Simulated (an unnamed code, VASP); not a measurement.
# ZnGeP2 in two plane-wave programs

One calculation is typed for both programs; each brings its own data sets. How far apart do they land? The cell is taken from a series of runs on this material, whose earlier steps may have relaxed, scaled, displaced or heated it; both programs get it as it stands.

Program: the unnamed code. Level of theory: plane waves, with VASP 6.6.1 beside it; PBEsol. Results are calculated unless marked as measured.

### Step 1. Set-up

It takes space group I-42d (No. 122, tetragonal). Conventional cell: a = 5.425 Å, b = 5.425 Å, c = 10.709 Å, α = 90.00°, β = 90.00°, γ = 90.00°. Nearest to Zn lie 4 P at 2.34 Å. Nearest to Ge lie 4 P at 2.33 Å. Nearest to P lie 2 Ge at 2.33 Å and 2 Zn at 2.34 Å. Farther neighbours are not listed.

### Step 2. VASP: dielectric response, PBEsol

The response to a field tests empty states and converges slowly with the mesh.

Lines of VASP's logs that name or quote its potential files are left out.

INCAR

```
SYSTEM = ZnGeP2
PREC = Accurate
ENCUT = 410
EDIFF = 1E-08
NELM = 120
ISMEAR = 0
SIGMA = 0.01
LREAL = .FALSE.
ALGO = Normal
GGA = PS
NBANDS = 44
LORBIT = 11
LWAVE = .FALSE.
LCHARG = .FALSE.
ISIF = 2
LEPSILON = .TRUE.
LASPH = .TRUE.
GGA_COMPAT = .FALSE.
EFERMI = MIDGAP
KPAR = 2
```

POSCAR

```
ZnGeP2
1.0
   -2.7122534521      2.7122534521      5.3546103242
    2.7122534521     -2.7122534521      5.3546103242
    2.7122534521      2.7122534521     -5.3546103242
Zn Ge P
2 2 4
Direct
    0.0000000000      0.0000000000      0.0000000000
    0.7500000000      0.2500000000      0.5000000000
    0.5000000000      0.5000000000      0.0000000000
    0.2500000000      0.7500000000      0.5000000000
    0.3750000000      0.3766710659      0.5016710659
    0.6233289341      0.1250000000      0.9983289341
    0.8750000000      0.8733289341      0.4983289341
    0.1266710659      0.6250000000      0.0016710659
```

KPOINTS

```
Automatic mesh
0
Gamma
6 6 6
0 0 0
```

Potentials, in the order of the species: Zn, Ge_d and P (PBE family, release 64).

On the command line:

```
$ mpirun -np 2 vasp_std
```

Numbers of over 12 decimals in the logs are rounded to 6 here.

Log:

```text
[banner, memory and clock lines left out]
running    2 mpi-ranks, on    1 nodes
 distrk:  each k-point on    1 cores,    2 groups
 distr:  one band on    1 cores,    1 groups

 POSCAR found type information on POSCAR ZnGeP
 POSCAR found :  3 types and       8 ions
|                                                                             |
|               ----> ADVICE to this user running VASP <----                  |
|                                                                             |
|     You enforced a specific xc type in the INCAR file but a different       |
|     [... a line on the potential file left out ...]
|     I HOPE YOU KNOW WHAT YOU ARE DOING!                                     |
|                                                                             |

 LDA part: xc-table for (Slater+PW92), standard interpolation
 POSCAR, INCAR and KPOINTS ok, starting setup
 FFT: planning ... GRIDC
 FFT: planning ... GRID_SOFT
 FFT: planning ... GRID
 WAVECAR not read
 entering main loop
       N       E                     dE             d eps       ncg     rms          rms(c)
DAV:   1     0.627847756174E+03    0.62785E+03   -0.29207E+04  3160   0.269E+03
DAV:   2     0.736807084133E+02   -0.55417E+03   -0.53662E+03  2640   0.742E+02
DAV:   3    -0.323080166308E+02   -0.10599E+03   -0.10446E+03  2960   0.191E+02
DAV:   4    -0.388806734030E+02   -0.65727E+01   -0.65461E+01  3220   0.541E+01
DAV:   5    -0.390372335517E+02   -0.15656E+00   -0.15641E+00  3200   0.895E+00    0.106E+01
DAV:   6    -0.378296048953E+02    0.12076E+01   -0.37160E+00  3548   0.395E+01    0.731E+00
DAV:   7    -0.377786502689E+02    0.50955E-01   -0.23755E+00  3156   0.903E+00    0.331E+00
DAV:   8    -0.377592490328E+02    0.19401E-01   -0.91366E-02  3204   0.201E+00    0.129E+00
DAV:   9    -0.377550195858E+02    0.42294E-02   -0.24477E-02  3388   0.155E+00    0.174E-01
DAV:  10    -0.377550185930E+02    0.99287E-06   -0.30369E-03  3312   0.666E-01    0.931E-02
DAV:  11    -0.377551383848E+02   -0.11979E-03   -0.55183E-04  3152   0.184E-01    0.579E-02
DAV:  12    -0.377551638311E+02   -0.25446E-04   -0.56385E-05  3020   0.883E-02    0.151E-02
DAV:  13    -0.377551693933E+02   -0.55622E-05   -0.13268E-05  3164   0.183E-02    0.482E-03
DAV:  14    -0.377551697170E+02   -0.32371E-06   -0.78073E-07  3460   0.826E-03    0.226E-03
DAV:  15    -0.377551697896E+02   -0.72561E-07   -0.23112E-07  2800   0.269E-03    0.427E-04
DAV:  16    -0.377551697413E+02    0.48243E-07   -0.12227E-08  1928   0.111E-03    0.205E-04
DAV:  17    -0.377551697194E+02    0.21939E-07   -0.64607E-09  1616   0.134E-03    0.738E-05
DAV:  18    -0.377551697247E+02   -0.53187E-08   -0.17304E-09  1604   0.384E-04
   1 F= -.37755170E+02 E0= -.37755170E+02  d E =0.000000E+00
 Linear response reoptimize wavefunctions to high precision
DAV:   1    -0.377551697271E+02   -0.24265E-08   -0.39088E-10  1600   0.121E-04
DAV:   2    -0.377551697272E+02   -0.65484E-10   -0.70187E-11  1588   0.603E-05
 Linear response G [H, r] |phi>, progress :
  Direction:   1
       N       E                     dE             d eps       ncg     rms
RMM:   1    -0.109802374390E+03   -0.10980E+03    0.51685E+03  2905   0.966E+02
RMM:   2    -0.178480878007E+03   -0.68679E+02   -0.17253E+02  5730   0.556E+01
RMM:   3    -0.180643714269E+03   -0.21628E+01   -0.15481E+01  6128   0.132E+01
RMM:   4    -0.180696565974E+03   -0.52852E-01   -0.55398E-01  6144   0.281E+00
RMM:   5    -0.180702641966E+03   -0.60760E-02   -0.57380E-02  6146   0.733E-01
RMM:   6    -0.180704145902E+03   -0.15039E-02   -0.95247E-03  6205   0.211E-01
RMM:   7    -0.180704159764E+03   -0.13862E-04    0.28064E-06  6347   0.669E-02
RMM:   8    -0.180704311485E+03   -0.15172E-03    0.14663E-04  6368   0.288E-02
RMM:   9    -0.180704293383E+03    0.18102E-04    0.13557E-04  6328   0.184E-02
RMM:  10    -0.180704311955E+03   -0.18572E-04   -0.14961E-04  6179   0.156E-02
RMM:  11    -0.180704318393E+03   -0.64387E-05   -0.84288E-05  6099   0.148E-02
RMM:  12    -0.180704321552E+03   -0.31588E-05   -0.62859E-04  5995   0.146E-02
RMM:  13    -0.180704323606E+03   -0.20542E-05    0.24083E-04  5934   0.145E-02
 Linear response G [H, r] |phi>, progress :
  Direction:   2
       N       E                     dE             d eps       ncg     rms
RMM:   1    -0.110275982792E+03   -0.11028E+03    0.51772E+03  2904   0.964E+02
RMM:   2    -0.176434058931E+03   -0.66158E+02   -0.18292E+02  5732   0.556E+01
RMM:   3    -0.178480486777E+03   -0.20464E+01   -0.17556E+01  6109   0.133E+01
RMM:   4    -0.178546234895E+03   -0.65748E-01   -0.58541E-01  6151   0.285E+00
RMM:   5    -0.178551994159E+03   -0.57593E-02   -0.68412E-02  6108   0.765E-01
RMM:   6    -0.178553828133E+03   -0.18340E-02   -0.13306E-02  6143   0.221E-01
RMM:   7    -0.178553813479E+03    0.14654E-04    0.31404E-04  6275   0.706E-02
[...]
RMM:  14    -0.179693506506E+03    0.95332E-05   -0.54751E-07  5826   0.139E-02
 Linear response to external field (no local field effect), progress :
  Direction:   1
       N       E                     dE             d eps       ncg     rms          rms(c)
RMM:   1    -0.737063146145E+00   -0.73706E+00    0.21920E+01  2990   0.304E+01
RMM:   2    -0.530728341038E+01   -0.45702E+01   -0.12548E+00  5780   0.399E+00
[...]
Direction:   3
       N       E                     dE             d eps       ncg     rms          rms(c)
RMM:   1    -0.731652320996E+00   -0.73165E+00    0.22025E+01  2990   0.306E+01
RMM:   2    -0.531047372523E+01   -0.45788E+01   -0.14432E+00  5772   0.394E+00
RMM:   3    -0.539535991806E+01   -0.84886E-01   -0.21507E-01  5567   0.962E-01
RMM:   4    -0.539865057980E+01   -0.32907E-02   -0.16599E-02  5721   0.272E-01
RMM:   5    -0.539897574160E+01   -0.32516E-03   -0.28123E-03  5728   0.779E-02
RMM:   6    -0.539903532288E+01   -0.59581E-04   -0.33072E-04  5675   0.239E-02
RMM:   7    -0.539904472492E+01   -0.94020E-05   -0.63633E-05  5758   0.864E-03
RMM:   8    -0.539904628019E+01   -0.15553E-05   -0.54241E-06  5620   0.311E-03
RMM:   9    -0.539904666267E+01   -0.38247E-06    0.43938E-05  5343   0.131E-03
RMM:  10    -0.539904682988E+01   -0.16721E-06    0.19132E-05  4840   0.626E-04
RMM:  11    -0.539904686688E+01   -0.37001E-07   -0.10107E-05  4436   0.413E-04
RMM:  12    -0.539904686607E+01    0.80386E-09   -0.16614E-05  4179   0.321E-04
RMM:  13    -0.539904689578E+01   -0.29710E-07   -0.13077E-05  4069   0.285E-04
RMM:  14    -0.539904687024E+01    0.25541E-07   -0.10415E-05  4022   0.272E-04
RMM:  15    -0.539904689948E+01   -0.29236E-07   -0.76326E-06  3968   0.267E-04
RMM:  16    -0.539904687801E+01    0.21470E-07   -0.66498E-06  3934   0.264E-04
 change of polarisation eV/A/(eV/A) component  3 :    -0.892    -0.470    10.798
 dielectric tensor                  component  3 :    -1.024    -0.540    13.401
 Linear response to external field, progress :
  Direction:   1
       N       E                     dE             d eps       ncg     rms          rms(c)
RMM:   1    -0.729738702202E+00   -0.72974E+00    0.21678E+01  6762   0.304E+01
RMM:   2    -0.518279090893E+01   -0.44531E+01   -0.13019E+00 13184   0.400E+00    0.316E+00
RMM:   3    -0.503633259897E+01    0.14646E+00   -0.42745E-01 12758   0.208E+00    0.172E+00
RMM:   4    -0.513305687292E+01   -0.96724E-01   -0.25934E-01 13512   0.156E+00    0.507E-01
RMM:   5    -0.518340371630E+01   -0.50347E-01   -0.22713E-02 13105   0.468E-01    0.197E-01
RMM:   6    -0.520825416728E+01   -0.24850E-01   -0.22641E-03 13186   0.149E-01    0.606E-02
RMM:   7    -0.521430674332E+01   -0.60526E-02   -0.37981E-04 13010   0.607E-02    0.192E-02
RMM:   8    -0.521565393931E+01   -0.13472E-02   -0.10076E-04 12762   0.227E-02    0.698E-03
RMM:   9    -0.521574732055E+01   -0.93381E-04    0.27872E-05 12538   0.782E-03    0.151E-03
RMM:  10    -0.521590590985E+01   -0.15859E-03   -0.36536E-05 12793   0.317E-03    0.988E-04
RMM:  11    -0.521589211454E+01    0.13795E-04   -0.31322E-05 13097   0.128E-03    0.308E-04
RMM:  12    -0.521589223938E+01   -0.12483E-06   -0.23013E-05 13422   0.645E-04    0.111E-04
RMM:  13    -0.521589595340E+01   -0.37140E-05   -0.20238E-05 12233   0.400E-04    0.565E-05
RMM:  14    -0.521589620824E+01   -0.25484E-06   -0.14948E-05 10671   0.302E-04    0.182E-05
RMM:  15    -0.521589582670E+01    0.38153E-06   -0.11899E-05  8714   0.270E-04    0.458E-06
 change of polarisation eV/A/(eV/A) component  1 :     9.868     0.039    -0.502
 dielectric tensor                  component  1 :    12.333     0.045    -0.577
 Linear response to external field, progress :
  Direction:   2
       N       E                     dE             d eps       ncg     rms          rms(c)
RMM:   1    -0.729739759096E+00   -0.72974E+00    0.21678E+01  6762   0.304E+01
RMM:   2    -0.518275589373E+01   -0.44530E+01   -0.12950E+00 13179   0.399E+00    0.316E+00
RMM:   3    -0.503641866437E+01    0.14634E+00   -0.42783E-01 12759   0.208E+00    0.172E+00
RMM:   4    -0.513319990695E+01   -0.96781E-01   -0.26031E-01 13515   0.156E+00    0.507E-01
RMM:   5    -0.518344173070E+01   -0.50242E-01   -0.22948E-02 13108   0.468E-01    0.197E-01
RMM:   6    -0.520827646989E+01   -0.24835E-01   -0.23384E-03 13189   0.149E-01    0.607E-02
RMM:   7    -0.521432405155E+01   -0.60476E-02   -0.44243E-04 13011   0.607E-02    0.192E-02
RMM:   8    -0.521566773891E+01   -0.13437E-02   -0.10468E-04 12768   0.226E-02    0.702E-03
RMM:   9    -0.521576297512E+01   -0.95236E-04   -0.19544E-06 12542   0.781E-03    0.151E-03
RMM:  10    -0.521591694551E+01   -0.15397E-03   -0.31963E-06 12773   0.314E-03    0.982E-04
RMM:  11    -0.521590411657E+01    0.12829E-04   -0.15991E-05 13100   0.127E-03    0.306E-04
RMM:  12    -0.521590372982E+01    0.38676E-06   -0.14297E-05 13404   0.640E-04    0.111E-04
RMM:  13    -0.521590748268E+01   -0.37529E-05   -0.12984E-05 12254   0.395E-04    0.553E-05
RMM:  14    -0.521590778397E+01   -0.30129E-06   -0.87779E-06 10676   0.299E-04    0.181E-05
RMM:  15    -0.521590732426E+01    0.45972E-06   -0.59846E-06  8719   0.268E-04    0.460E-06
 change of polarisation eV/A/(eV/A) component  2 :    -0.947     9.868     0.009
 dielectric tensor                  component  2 :    -1.088    12.333     0.010
 Linear response to external field, progress :
  Direction:   3
       N       E                     dE             d eps       ncg     rms          rms(c)
RMM:   1    -0.731652040770E+00   -0.73165E+00    0.22025E+01  4583   0.306E+01
RMM:   2    -0.531046680937E+01   -0.45788E+01   -0.14431E+00  8890   0.394E+00    0.315E+00
RMM:   3    -0.521327949053E+01    0.97187E-01   -0.32532E-01  8641   0.192E+00    0.177E+00
RMM:   4    -0.534858356022E+01   -0.13530E+00   -0.25505E-01  9093   0.170E+00    0.373E-01
RMM:   5    -0.538291947478E+01   -0.34336E-01   -0.14945E-02  8849   0.471E-01    0.103E-01
RMM:   6    -0.540268700586E+01   -0.19768E-01   -0.14362E-03  8950   0.149E-01    0.344E-02
RMM:   7    -0.540320646311E+01   -0.51946E-03   -0.10680E-04  8648   0.453E-02    0.926E-03
RMM:   8    -0.540486662618E+01   -0.16602E-02   -0.10435E-05  8621   0.173E-02    0.411E-03
RMM:   9    -0.540468471561E+01    0.18191E-03    0.50943E-05  8753   0.601E-03    0.129E-03
RMM:  10    -0.540468959849E+01   -0.48829E-05    0.33986E-05  8554   0.227E-03    0.488E-04
RMM:  11    -0.540471349575E+01   -0.23897E-04    0.94715E-07  8867   0.956E-04    0.128E-04
RMM:  12    -0.540470725722E+01    0.62385E-05   -0.23729E-06  8933   0.498E-04    0.467E-05
RMM:  13    -0.540470628276E+01    0.97445E-06   -0.42932E-06  7290   0.321E-04    0.191E-05
RMM:  14    -0.540470685672E+01   -0.57396E-06   -0.23474E-06  5753   0.259E-04    0.884E-06
 change of polarisation eV/A/(eV/A) component  3 :    -0.706     0.013    10.205
 dielectric tensor                  component  3 :    -0.811     0.015    12.720
 Born effective charges drift removed
```

Parts of OUTCAR (step 2):

```text
ion  position               nearest neighbor table
   1  0.000  0.000  0.000-   5 2.34   8 2.34   6 2.34   7 2.34
   2  0.750  0.250  0.500-   8 2.34   5 2.34   7 2.34   6 2.34
   3  0.500  0.500  0.000-   5 2.33   7 2.33   6 2.33   8 2.33
   4  0.250  0.750  0.500-   6 2.33   8 2.33   7 2.33   5 2.33
   5  0.375  0.377  0.502-   3 2.33   4 2.33   2 2.34   1 2.34
   6  0.623  0.125  0.998-   4 2.33   3 2.33   2 2.34   1 2.34
   7  0.875  0.873  0.498-   3 2.33   4 2.33   1 2.34   2 2.34
   8  0.127  0.625  0.002-   4 2.33   3 2.33   1 2.34   2 2.34

  LATTYP: Found a body centered tetragonal cell.
 ALAT       =     5.4245069042
 C/A-ratio  =     1.9742293332

 Subroutine GETGRP returns: Found  8 space group operations
 (whereof  4 operations were pure point group operations)

The static configuration has the point symmetry S_4 .
 The point group associated with its full space group is D_2d.

 Found     30 irreducible k-points:

   k-points           NKPTS =     30   k-points in BZ     NKDIM =     30   number of bands    NBANDS=     44

   dimension x,y,z NGX =    48 NGY =   48 NGZ =   48
   dimension x,y,z NGXF=    96 NGYF=   96 NGZF=   96

   ENCUT  =  410.0 eV  30.13 Ry    5.49 a.u.  10.87 10.87 10.87*2*pi/ulx,y,z

   NELECT =      72.0000    total number of electrons

 k-points in reciprocal lattice and weights: Automatic mesh
   0.00000000  0.00000000  0.00000000       0.005
   0.16666667  0.00000000 -0.00000000       0.037
   0.33333333  0.00000000 -0.00000000       0.037
   0.50000000  0.00000000  0.00000000       0.019
   0.16666667  0.16666667 -0.00000000       0.037
   0.33333333  0.16666667  0.00000000       0.074
   0.50000000  0.16666667  0.00000000       0.074
  -0.33333333  0.16666667  0.00000000       0.074
  -0.16666667  0.16666667  0.00000000       0.019
[...]
-0.33333333 -0.33333333  0.33333333       0.009
   0.50000000  0.50000000  0.50000000       0.005

 average (electrostatic) potential at core
       1 -34.5798       2 -34.5798       3 -74.7918       4 -74.7918       5 -83.8904
       6 -83.8904       7 -83.8904       8 -83.8904

  Total       -0.1541527     -0.1541527     -0.1523205      0.0000000      0.0000000      0.0000000
  in kB       -1.5675203     -1.5675203     -1.5488899      0.0000000      0.0000000      0.0000000
  external PRESSURE =      -1.5613102 kB  Pullay stress =       0.0000000 kB

  energy-cutoff  :      410.00
  volume of cell :      157.56
      direct lattice vectors                 reciprocal lattice vectors
    -2.712253452  2.712253452  5.354610324     0.000000000  0.184348553  0.093377477
     2.712253452 -2.712253452  5.354610324     0.184348553  0.000000000  0.093377477
     2.712253452  2.712253452 -5.354610324     0.184348553  0.184348553  0.000000000

 POSITION                                       TOTAL-FORCE (eV/Angst)
 -----------------------------------------------------------------------------------
      0.00000      0.00000      0.00000         0.000000     -0.000000      0.000000
      0.00000      2.71225      2.67731         0.000000     -0.000000     -0.000000
      0.00000      0.00000      5.35461         0.000000     -0.000000     -0.000000
      2.71225      0.00000      2.67731         0.000000     -0.000000      0.000000
      1.36519      1.35613      1.33865         0.028567     -0.000000     -0.000000
      1.35613      4.05932     -1.33865         0.000000     -0.028567      0.000000
      1.34706      1.35613      6.69326        -0.028567     -0.000000      0.000000
      1.35613     -1.34706      4.01596         0.000000      0.028567     -0.000000
 -----------------------------------------------------------------------------------
    total drift:                               -0.000008     -0.000008     -0.000010

 MACROSCOPIC STATIC DIELECTRIC TENSOR (including local field effects in DFT)
 ------------------------------------------------------
          12.333373     0.000000    -0.000000
           0.000000    12.333373     0.000000
           0.000000     0.000000    12.719766
 ------------------------------------------------------

 PIEZOELECTRIC TENSOR (including local field effects)  for field in x, y, z        (C/m^2)
          XX          YY          ZZ          XY          YZ          ZX
  --------------------------------------------------------------------------------
  x     0.00000     0.00000     0.00000     0.00000    -0.55711     0.00000
  y     0.00000    -0.00000     0.00000     0.00000     0.00000    -0.55711
  z     0.00000     0.00000     0.00000    -0.60457     0.00000     0.00000

 BORN EFFECTIVE CHARGES (including local field effects) (in |e|, cummulative output)
 ---------------------------------------------------------------------------------
 ion    1
    1     1.58211     0.07383     0.00000
    2    -0.07383     1.58211     0.00000
    3     0.00000     0.00000     1.43179
 ion    2
    1     1.58211    -0.07383     0.00000
    2     0.07383     1.58211     0.00000
    3     0.00000     0.00000     1.43179
 ion    3
    1     2.05859    -0.23762     0.00000
    2     0.23762     2.05859     0.00000
    3     0.00000     0.00000     2.23200
 ion    4
    1     2.05859     0.23762     0.00000
    2    -0.23762     2.05859     0.00000
    3     0.00000     0.00000     2.23200
 ion    5
    1    -1.70806     0.00000     0.00000
    2     0.00000    -1.93264     0.09249
    3     0.00000    -0.03142    -1.83190
 ion    6
    1    -1.93264     0.00000    -0.09249
    2     0.00000    -1.70806     0.00000
    3     0.03142     0.00000    -1.83190
 ion    7
    1    -1.70806     0.00000     0.00000
    2     0.00000    -1.93264    -0.09249
    3     0.00000     0.03142    -1.83190
 ion    8
    1    -1.93264     0.00000     0.09249
    2     0.00000    -1.70806     0.00000
    3    -0.03142     0.00000    -1.83190
```

The dielectric response converges more slowly with the mesh than energies do, so tensor and charges may still move on a finer one.

[end of part 1 of 2]

[Lines on the potential files, build, host, timing and source positions are cut from VASP's logs without a mark.]

[Logs are printed without paths, hosts, clocks, repeated set-up lines and the standing remarks that a program may print on its own settings, such as how far it seeks lower states.]

[Hosts, paths, dates, database ids (printed as entryN), source tags and the programs' standing remarks are cut or masked in the printed files.]

[VASP runs that did not converge can be left out without a line of their own.]
